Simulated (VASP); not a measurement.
# Si32B (a cell with a defect) in VASP: notebook

The runs below take Si32B (a cell with a defect) through single point, with PBE.

Program: VASP 6.6.1. These are calculated values, not measurements. Logs are shortened: lines on timing, memory, paths and dates and some standing lists are left out, and cuts for length are marked.

## (1) The cell of the first run

The cell holds a defect, 33 atoms: a = 9.474 Å, b = 9.474 Å, c = 9.474 Å, α = 109.47°, β = 109.47°, γ = 109.47°.

## (2) Single point, PBE, collinear spin

INCAR

```
SYSTEM = Si32B
ALGO = Normal
EDIFF = 1E-6
ENCUT = 420
GGA = PE
GGA_COMPAT = .FALSE.
ISIF = 2
ISMEAR = -1
ISPIN = 2
LASPH = .TRUE.
LCHARG = .FALSE.
LORBIT = 11
LREAL = Auto
LWAVE = .FALSE.
MAGMOM = 0.01 0.02 0.01 0.01 0.02 0.03 0.03 0.01 0.01 0.03 0.01 0.02 0.01 0.01 0.02 0.01 0.01 0.01 0.02 0.02 0.01 0 0.02 0 0.02 0.02 0.06 0.02 0.02 0 0.02 0 0.13
NBANDS = 92
NELECT = 132.0
NELM = 200
NUPDOWN = 2.0
PREC = Accurate
SIGMA = 0.01
```

KPOINTS

```
k-points
0
G
  1 1 1
  0 0 0
```

POSCAR

```
Si32B
1.0
   -5.4697269702      5.4697269702      5.4697269702
    5.4697269702     -5.4697269702      5.4697269702
    5.4697269702      5.4697269702     -5.4697269702
Si B
32 1
Direct
   -0.0073262820     -0.0071023912      0.2460518763
    0.0044170327      0.2557412633      0.0104274124
   -0.0031592396      0.5032941578      0.7527184569
    0.0056959703      0.7506205051      0.5018330553
    0.2555112500      0.0046446525      0.0104420447
    0.2475881491      0.2477879801      0.7633062829
    0.2180092994      0.4844340651      0.4992636606
    0.2470099450      0.7377501161      0.2457784824
    0.5030781270     -0.0029453175      0.7527119782
    0.4842319184      0.2182272201      0.4992954441
    0.5289573092      0.5291709975      0.2621946106
    0.4972392310      0.7499567462     -0.0066089272
    0.7504109213      0.0059159959      0.5018260149
    0.7375191067      0.2472245787      0.2457565271
    0.7497419275      0.4974565386     -0.0065974109
    0.7637967102      0.7640013277      0.7453548580
   -0.0006155068     -0.0003949202      0.5027782800
   -0.0182445379      0.2405092635      0.2466511978
   -0.0022993246      0.4957356408     -0.0019890535
    0.0114055452      0.7597564425      0.7570222092
    0.2403027916     -0.0180459036      0.2466391779
    0.2641676527      0.2643841182      0.0310144962
    0.2423360234      0.4944432973      0.7559325892
    0.2540294184      0.7456967446      0.5008148880
    0.4955336028     -0.0020655825     -0.0019807075
    0.4942228282      0.2425492146      0.7559344799
    0.4012997843      0.4015878953      0.4384686907
    0.5032156293      0.7589818001      0.2453531510
    0.7595395779      0.0116246211      0.7570390179
    0.7454823338      0.2542628482      0.5008473756
    0.7587723304      0.5034383574      0.2453660105
    0.7444638056      0.7446837357     -0.0136244168
    0.6014113138      0.6016122379      0.5032531846
```

Potentials or basis: VASP PAW PBE potentials, release 64 (Si, B).

Command:

```bash
cat potpaw_PBE.64/Si/POTCAR potpaw_PBE.64/B/POTCAR > POTCAR
mpirun -np 1 vasp_gam > vasp.out
```

OUTCAR:

```text
SYSTEM = Si32B
   EDIFF = 1E-6
   ENCUT = 420
   GGA = PE
   ISIF = 2
   ISMEAR = -1
   ISPIN = 2
   LASPH = .TRUE.
   LORBIT = 11
   LREAL = Auto
   NELECT = 132.0
   NELM = 200
   NUPDOWN = 2.0
   PREC = Accurate

 ion  position               nearest neighbor table
   1  0.993  0.993  0.246-  18 2.38  21 2.38  32 2.39  17 2.39
   2  0.004  0.256  0.010-  19 2.34  29 2.35  18 2.36  22 2.37
   3  0.997  0.503  0.753-  23 2.35  19 2.35  20 2.37  30 2.38
   4  0.006  0.751  0.502-  31 2.37  24 2.37  20 2.37  17 2.38
   5  0.256  0.005  0.010-  25 2.34  20 2.35  21 2.36  22 2.37
   6  0.248  0.248  0.763-  26 2.38  23 2.38  17 2.39  22 2.44
   7  0.218  0.484  0.499-  27 2.29  18 2.32  23 2.33  24 2.38
   8  0.247  0.738  0.246-  21 2.33  19 2.33  28 2.37  24 2.37
   9  0.503  0.997  0.753-  26 2.35  25 2.35  29 2.37  24 2.38
  10  0.484  0.218  0.499-  27 2.29  21 2.32  26 2.33  30 2.38
  11  0.529  0.529  0.262-  33 1.94  31 2.32  28 2.32  22 2.42  27 2.73
  12  0.497  0.750  0.993-  25 2.34  28 2.34  23 2.37  32 2.38
  13  0.750  0.006  0.502-  30 2.37  28 2.37  29 2.37  17 2.38
  14  0.738  0.247  0.246-  18 2.33  25 2.33  31 2.37  30 2.37
  15  0.750  0.497  0.993-  19 2.34  31 2.34  26 2.37  32 2.38
  16  0.764  0.764  0.745-  33 1.93  20 2.33  29 2.33  32 2.41
  17  0.999  1.000  0.503-  13 2.38   4 2.38   1 2.39   6 2.39
[... 13 lines left out ...]
  31  0.759  0.503  0.245-  11 2.32  15 2.34  14 2.37   4 2.37
  32  0.744  0.745  0.986-  12 2.38  15 2.38   1 2.39  16 2.41
  33  0.601  0.602  0.503-  27 1.90  16 1.93  11 1.94

  LATTYP: Found a body centered cubic cell.
 ALAT       =    10.9394539404

  Lattice vectors:

 A1 = (  -5.4697269702,   5.4697269702,   5.4697269702)
 A2 = (   5.4697269702,  -5.4697269702,   5.4697269702)
 A3 = (   5.4697269702,   5.4697269702,  -5.4697269702)

Analysis of symmetry for initial positions (statically):
=====================================================================
 Subroutine PRICEL returns:
 Original cell was already a primitive cell.

 Routine SETGRP: Setting up the symmetry group for a
 body centered cubic supercell.

 Subroutine GETGRP returns: Found  1 space group operations
 (whereof  1 operations were pure point group operations)
 out of a pool of 48 trial point group operations.

The static configuration has the point symmetry C_1 .

Analysis of symmetry for dynamics (positions and initial velocities):
=====================================================================
 Subroutine PRICEL returns:
 Original cell was already a primitive cell.

 Routine SETGRP: Setting up the symmetry group for a
 body centered cubic supercell.

 Subroutine GETGRP returns: Found  1 space group operations
 (whereof  1 operations were pure point group operations)
 out of a pool of 48 trial point group operations.

The dynamic configuration has the point symmetry C_1 .

Analysis of structural, dynamic, and magnetic symmetry:
=====================================================================
 Subroutine PRICEL returns:
 Original cell was already a primitive cell.

 Routine SETGRP: Setting up the symmetry group for a
 body centered cubic supercell.

 Subroutine GETGRP returns: Found  1 space group operations
 (whereof  1 operations were pure point group operations)
 out of a pool of 48 trial point group operations.

The overall configuration has the point symmetry C_1 .

 Subroutine INISYM returns: Found  1 space group operations
 (whereof  1 operations are pure point group operations),
 and found     1 'primitive' translations

----------------------------------------------------------------------------------------

                                     Primitive cell

  volume of cell :     654.5713

  direct lattice vectors                    reciprocal lattice vectors
    -5.469726970  5.469726970  5.469726970     0.000000000  0.091412241  0.091412241
     5.469726970 -5.469726970  5.469726970     0.091412241  0.000000000  0.091412241
     5.469726970  5.469726970 -5.469726970     0.091412241  0.091412241  0.000000000

  length of vectors
     9.473845016  9.473845016  9.473845016     0.129276431  0.129276431  0.129276431

  position of ions in fractional coordinates (direct lattice)
     0.992673718  0.992897609  0.246051876
     0.004417033  0.255741263  0.010427412
     0.996840760  0.503294158  0.752718457
     0.005695970  0.750620505  0.501833055
     0.255511250  0.004644652  0.010442045
     0.247588149  0.247787980  0.763306283
[... 25 lines left out ...]
     0.744463806  0.744683736  0.986375583
     0.601411314  0.601612238  0.503253185

  ion indices of the primitive-cell ions
   primitive index   ion index
                 1           1
                 2           2
                 3           3
                 4           4
                 5           5
                 6           6
[... 25 lines left out ...]
                32          32
                33          33

[... 66 lines left out ...]
     AMIX     =   0.40;   BMIX     =  1.00
     AMIX_MAG =   1.60;   BMIX_MAG =  1.00
  volume/ion in A,a.u.               =      19.84       133.86
  Fermi-wavevector in a.u.,A,eV,Ry     =   0.960020  1.814176 12.539664  0.921639
  Thomas-Fermi vector in A             =   2.089268
   LORBIT       =     11    0 simple, 1 ext, 2 COOP (PROOUT), +10 PAW based schemes
   GGA     = PE    functional components
   LHFCALC =     F    Hartree Fock is set to
   AEXX    =    0.0000 exact exchange contribution
   IVDW    =     0    specifies the selected vdW correction
   LEPSILON=     F    determine dielectric tensor
   LRPA    =     F    only Hartree local field effects (RPA)
 spin polarized calculation
  energy-cutoff  :      420.00
  volume of cell :      654.57
 maximum number of plane-waves:      6420
 NGX is ok and might be reduce to    64
   NGX = 31   NGY = 31   NGZ = 31

 number of electron     131.9999999 magnetization       2.0000145

 Free energy of the ion-electron system (eV)
  ---------------------------------------------------
  ext. energy  EPLUGINS =         0.00000000
  ---------------------------------------------------
  free energy    TOTEN  =      -167.17318183 eV

  energy without entropy =     -167.17317769  energy(sigma->0) =     -167.17317976

 E-fermi :   5.8185     XC(G=0):  -9.4243

 val. band max:        5.8681924207   @ k =   0.0000   0.0000   0.0000
 cond. band min:       5.9281740815   @ k =   0.0000   0.0000   0.0000
 fundamental gap:      0.0599816608
 Fermi energy:         6.0471655944

 spin component 1

 k-point     1 :       0.0000    0.0000    0.0000
  band No.  band energies     occupation
      1      -6.2839      1.00000
      2      -4.7387      1.00000
      3      -4.4601      1.00000
      4      -4.3622      1.00000
      5      -4.2505      1.00000
      6      -4.2434      1.00000
[... 70 lines left out ...]
     77       7.9489      0.00000
     78       8.0234      0.00000
 Fermi energy:         5.8185022539

 spin component 2

 k-point     1 :       0.0000    0.0000    0.0000
  band No.  band energies     occupation
      1      -6.2141      1.00000
      2      -4.5810      1.00000
      3      -4.3921      1.00000
      4      -4.3070      1.00000
      5      -4.2011      1.00000
      6      -4.1944      1.00000
[... 70 lines left out ...]
     77       8.0169      0.00000
     78       8.0825      0.00000
 [bands above 78 left out]

------------------------ aborting loop because EDIFF is reached ----------------------------------------

  FORCE on cell =-STRESS in cart. coord.  units (eV):
  Direction    XX          YY          ZZ          XY          YZ          ZX
  --------------------------------------------------------------------------------------
  -------------------------------------------------------------------------------------
  Total       12.2408694     12.2325048     24.2713162     -1.8103803      1.2013619      1.1872170
  in kB       29.9616627     29.9411889     59.4082793     -4.4312214      2.9405427      2.9059207
  external PRESSURE =      39.7703770 kB  Pullay stress =       0.0000000 kB

 VOLUME and BASIS-vectors are now :
 -----------------------------------------------------------------------------
  energy-cutoff  :      420.00
  volume of cell :      654.57
      direct lattice vectors                 reciprocal lattice vectors
    -5.469726970  5.469726970  5.469726970     0.000000000  0.091412241  0.091412241
     5.469726970 -5.469726970  5.469726970     0.091412241  0.000000000  0.091412241
     5.469726970  5.469726970 -5.469726970     0.091412241  0.091412241  0.000000000

 POSITION                                       TOTAL-FORCE (eV/Angst)
 -----------------------------------------------------------------------------------
      1.34706      1.34461      9.51470         0.063278      0.066114      0.272720
      1.43171     -1.31764      1.36596         0.099073     -0.195447     -0.263348
      1.41760      6.81673      4.08816         0.089640     -0.043798      0.183375
      6.81942     -1.32964      1.39195         0.108724     -0.125860     -0.078772
     -1.31506      1.42929      1.36587        -0.199351      0.099870     -0.261663
      4.17617      4.17398     -1.46550        -0.109357     -0.110822      0.196899
[... 25 lines left out ...]
      5.39641      5.39400      2.75003         0.062743      0.062824      0.032469
      2.75376      2.75156      3.82755         0.210931      0.210792      0.739534
 -----------------------------------------------------------------------------------
    total drift:                                0.004212      0.005445      0.010735

  FREE ENERGIE OF THE ION-ELECTRON SYSTEM (eV)
  ---------------------------------------------------
  free  energy   TOTEN  =      -167.1731818269 eV

  energy  without entropy=     -167.1731776898  energy(sigma->0) =     -167.17317976

 total charge

# of ion       s       p       d       tot
------------------------------------------
    1        0.737   0.929   0.000   1.666
    2        0.744   0.952   0.000   1.696
    3        0.739   0.947   0.000   1.686
    4        0.745   0.939   0.000   1.684
    5        0.744   0.952   0.000   1.696
    6        0.755   0.918   0.000   1.673
[... 25 lines left out ...]
   32        0.746   0.929   0.000   1.675
   33        0.741   1.188   0.000   1.929
--------------------------------------------------
tot         24.550  31.529   0.000  56.078

 magnetization (x)

# of ion       s       p       d       tot
------------------------------------------
    1       -0.000   0.004   0.000   0.003
    2        0.008   0.004   0.000   0.012
    3        0.002   0.004   0.000   0.006
    4        0.006   0.000   0.000   0.006
    5        0.008   0.004   0.000   0.012
    6        0.013   0.016   0.000   0.028
[... 25 lines left out ...]
   32       -0.002  -0.003   0.000  -0.005
   33        0.010   0.128   0.000   0.138
--------------------------------------------------
tot          0.135   0.418   0.000   0.554
```

It took 4.3 min on 1 thread of Intel Xeon (Emerald Rapids), shared host; peak memory 0.74 GiB.

Results:

- Free energy: -167.1732 eV
- Largest force: 0.855 eV/Å
- Net moment: 2.00 μB per cell
- Site moments: Si +0.00, +0.01, +0.03, +0.02, -0.00, -0.01, +0.09 (each value once); B +0.14 μB
- Valence electrons inside the program's atomic spheres: Si 1.67, 1.70, 1.69, 1.68, 1.71, 1.72, 1.66, 1.73 (each value once); B 1.93

Forces in eV/Å, atoms in the order of the input:
```
Si   0.063  0.066  0.273
Si   0.099 -0.195 -0.263
Si   0.090 -0.044  0.183
Si   0.109 -0.126 -0.079
Si  -0.199  0.100 -0.262
Si  -0.109 -0.111  0.197
Si   0.007  0.043  0.070
Si  -0.215 -0.068  0.094
Si  -0.043  0.089  0.182
Si   0.048 -0.003  0.072
Si  -0.195 -0.194  0.190
Si  -0.075 -0.124 -0.164
Si  -0.124  0.109 -0.080
Si  -0.066 -0.210  0.095
Si  -0.123 -0.076 -0.164
Si   0.006  0.005 -0.109
Si  -0.126 -0.125 -0.056
Si  -0.190 -0.025 -0.128
Si  -0.138 -0.057  0.104
Si  -0.191  0.213  0.079
Si  -0.020 -0.190 -0.128
Si   0.332  0.330  0.049
Si   0.147  0.176 -0.054
Si   0.111  0.305 -0.072
Si  -0.058 -0.141  0.101
Si   0.176  0.148 -0.053
Si  -0.203 -0.189 -0.809
Si   0.105  0.000 -0.026
Si   0.210 -0.191  0.080
Si   0.302  0.108 -0.070
Si  -0.001  0.105 -0.027
Si   0.063  0.063  0.032
B    0.211  0.211  0.740
```

Caveat: the k points lie up to 0.81 Å⁻¹ apart, too coarse for converged energies, forces and pressures; the cell carries a net charge on a neutralising background, which shifts energy and pressure; the cell is charged against a uniform background, so pressure and absolute levels hang on convention; the moment is held away from its start; the total moment is fixed, so each spin has its own Fermi level and the state may be an excited one.

## (3) Single point, PBE, collinear spin

INCAR

```
SYSTEM = Si32B
ALGO = Normal
EDIFF = 1E-6
ENCUT = 420
GGA = PE
GGA_COMPAT = .FALSE.
ISIF = 2
ISMEAR = -1
ISPIN = 2
LASPH = .TRUE.
LCHARG = .TRUE.
LELF = .TRUE.
LORBIT = 11
LREAL = Auto
LVHAR = .TRUE.
LWAVE = .FALSE.
MAGMOM = 0 0.01 0 0 0.01 0 0.02 0 0 0.01 0 0.01 0.01 0 0.01 0 0.01 0 0.01 0.01 0.01 0 0 0 0.01 0.01 0 0.01 0.01 0 0.01 0 0.13
NBANDS = 92
NELM = 200
NUPDOWN = 1.0
PREC = Accurate
SIGMA = 0.01
```

KPOINTS is that of step 2.

POSCAR

```
Si32B
1.0
   -5.4697269702      5.4697269702      5.4697269702
    5.4697269702     -5.4697269702      5.4697269702
    5.4697269702      5.4697269702     -5.4697269702
Si B
32 1
Direct
   -0.0105930196     -0.0094141035      0.2442119582
    0.0034902620      0.2566164838      0.0083685645
   -0.0053418429      0.5024802838      0.7530941169
    0.0021924956      0.7493973038      0.5011147193
    0.2568092499      0.0043561934      0.0087711952
    0.2460977184      0.2473049129      0.7578090027
    0.2218138666      0.4891275449      0.5015701353
    0.2483862801      0.7428150079      0.2483233314
    0.5012044795     -0.0042178234      0.7539510967
    0.4854541653      0.2181313897      0.5009310369
    0.5221479353      0.5231120944      0.2548267108
    0.4961426106      0.7493568018     -0.0059755530
    0.7495042569      0.0048175279      0.5012180296
    0.7429663298      0.2505064116      0.2491185607
    0.7492007081      0.4966661034     -0.0068868597
    0.7681310168      0.7697533071      0.7477611189
   -0.0033972533     -0.0026251889      0.5009875918
   -0.0141328828      0.2404158186      0.2461808494
   -0.0009025826      0.4992002114      0.0005123212
    0.0117729814      0.7581620162      0.7565477113
    0.2378545841     -0.0152163866      0.2447951409
    0.2580752825      0.2586050557      0.0180435882
    0.2406542197      0.4953534243      0.7564533540
    0.2518153680      0.7484679678      0.5011891444
    0.4996515130     -0.0001498894      0.0017818134
    0.4940581537      0.2412823416      0.7572533380
    0.4445883786      0.4423802611      0.5004908748
    0.5018325602      0.7582810994      0.2463791448
    0.7567070140      0.0134171346      0.7561433460
    0.7460910068      0.2539143996      0.5010546406
    0.7566837173      0.5026834471      0.2453584695
    0.7409406481      0.7416097471     -0.0157530540
    0.6252273769      0.6033970367      0.5013633789
```

Potentials or basis: VASP PAW PBE potentials, release 64 (Si, B).

Command:

```bash
cat potpaw_PBE.64/Si/POTCAR potpaw_PBE.64/B/POTCAR > POTCAR
mpirun -np 1 vasp_gam > vasp.out
```

It took 2.6 min on 1 thread of Intel Xeon (Emerald Rapids), shared host; peak memory 0.74 GiB.

It converged, with:

```yaml
Free_energy: -172.9513 eV
Pressure: 2.0 GPa
Largest_force: 0.997 eV/Å
Net_moment: 1.00 μB per cell
Site_moments: Si -0.00, +0.01, +0.00, +0.02 (each value once); B +0.15 μB
Valence_electrons_inside_the_program's_atomic_spheres: Si 1.67, 1.69, 1.68, 1.71, 1.70 (each value once); B 1.93
```

Forces in eV/Å, atoms in the order of the input:
```
Si   0.100  0.105  0.244
Si   0.163 -0.051 -0.198
Si   0.166  0.097  0.190
Si   0.153 -0.160 -0.034
Si  -0.117  0.184 -0.207
Si  -0.100 -0.093  0.246
Si  -0.271  0.242  0.117
Si  -0.181 -0.067  0.191
Si   0.079  0.171  0.197
Si   0.180 -0.188  0.029
Si   0.006  0.000 -0.031
Si   0.059 -0.155 -0.200
Si  -0.148  0.140 -0.029
Si  -0.097 -0.170  0.183
Si  -0.181  0.115 -0.212
Si  -0.014  0.001 -0.034
Si  -0.046  0.048  0.050
Si  -0.166 -0.090 -0.190
Si  -0.068  0.043  0.220
Si  -0.130  0.147 -0.023
Si  -0.006 -0.134 -0.172
Si   0.215  0.096  0.033
Si   0.093  0.169 -0.192
Si  -0.037  0.046 -0.072
Si  -0.046  0.063  0.220
Si   0.125  0.012 -0.176
Si   0.093 -0.085 -0.926
Si   0.106 -0.179 -0.082
Si   0.178 -0.109 -0.079
Si   0.126 -0.122 -0.073
Si  -0.141  0.137 -0.030
Si  -0.085 -0.208  0.046
B   -0.006 -0.004  0.997
```

Stress tensor (GPa, compression positive):
```
 1.04 -0.61 -0.03
-0.61  0.99  0.04
-0.03  0.04  4.01
```

Caveat: the k points lie up to 0.81 Å⁻¹ apart, too coarse for converged energies, forces and pressures; the total moment is fixed, so each spin has its own Fermi level and the state may be an excited one.
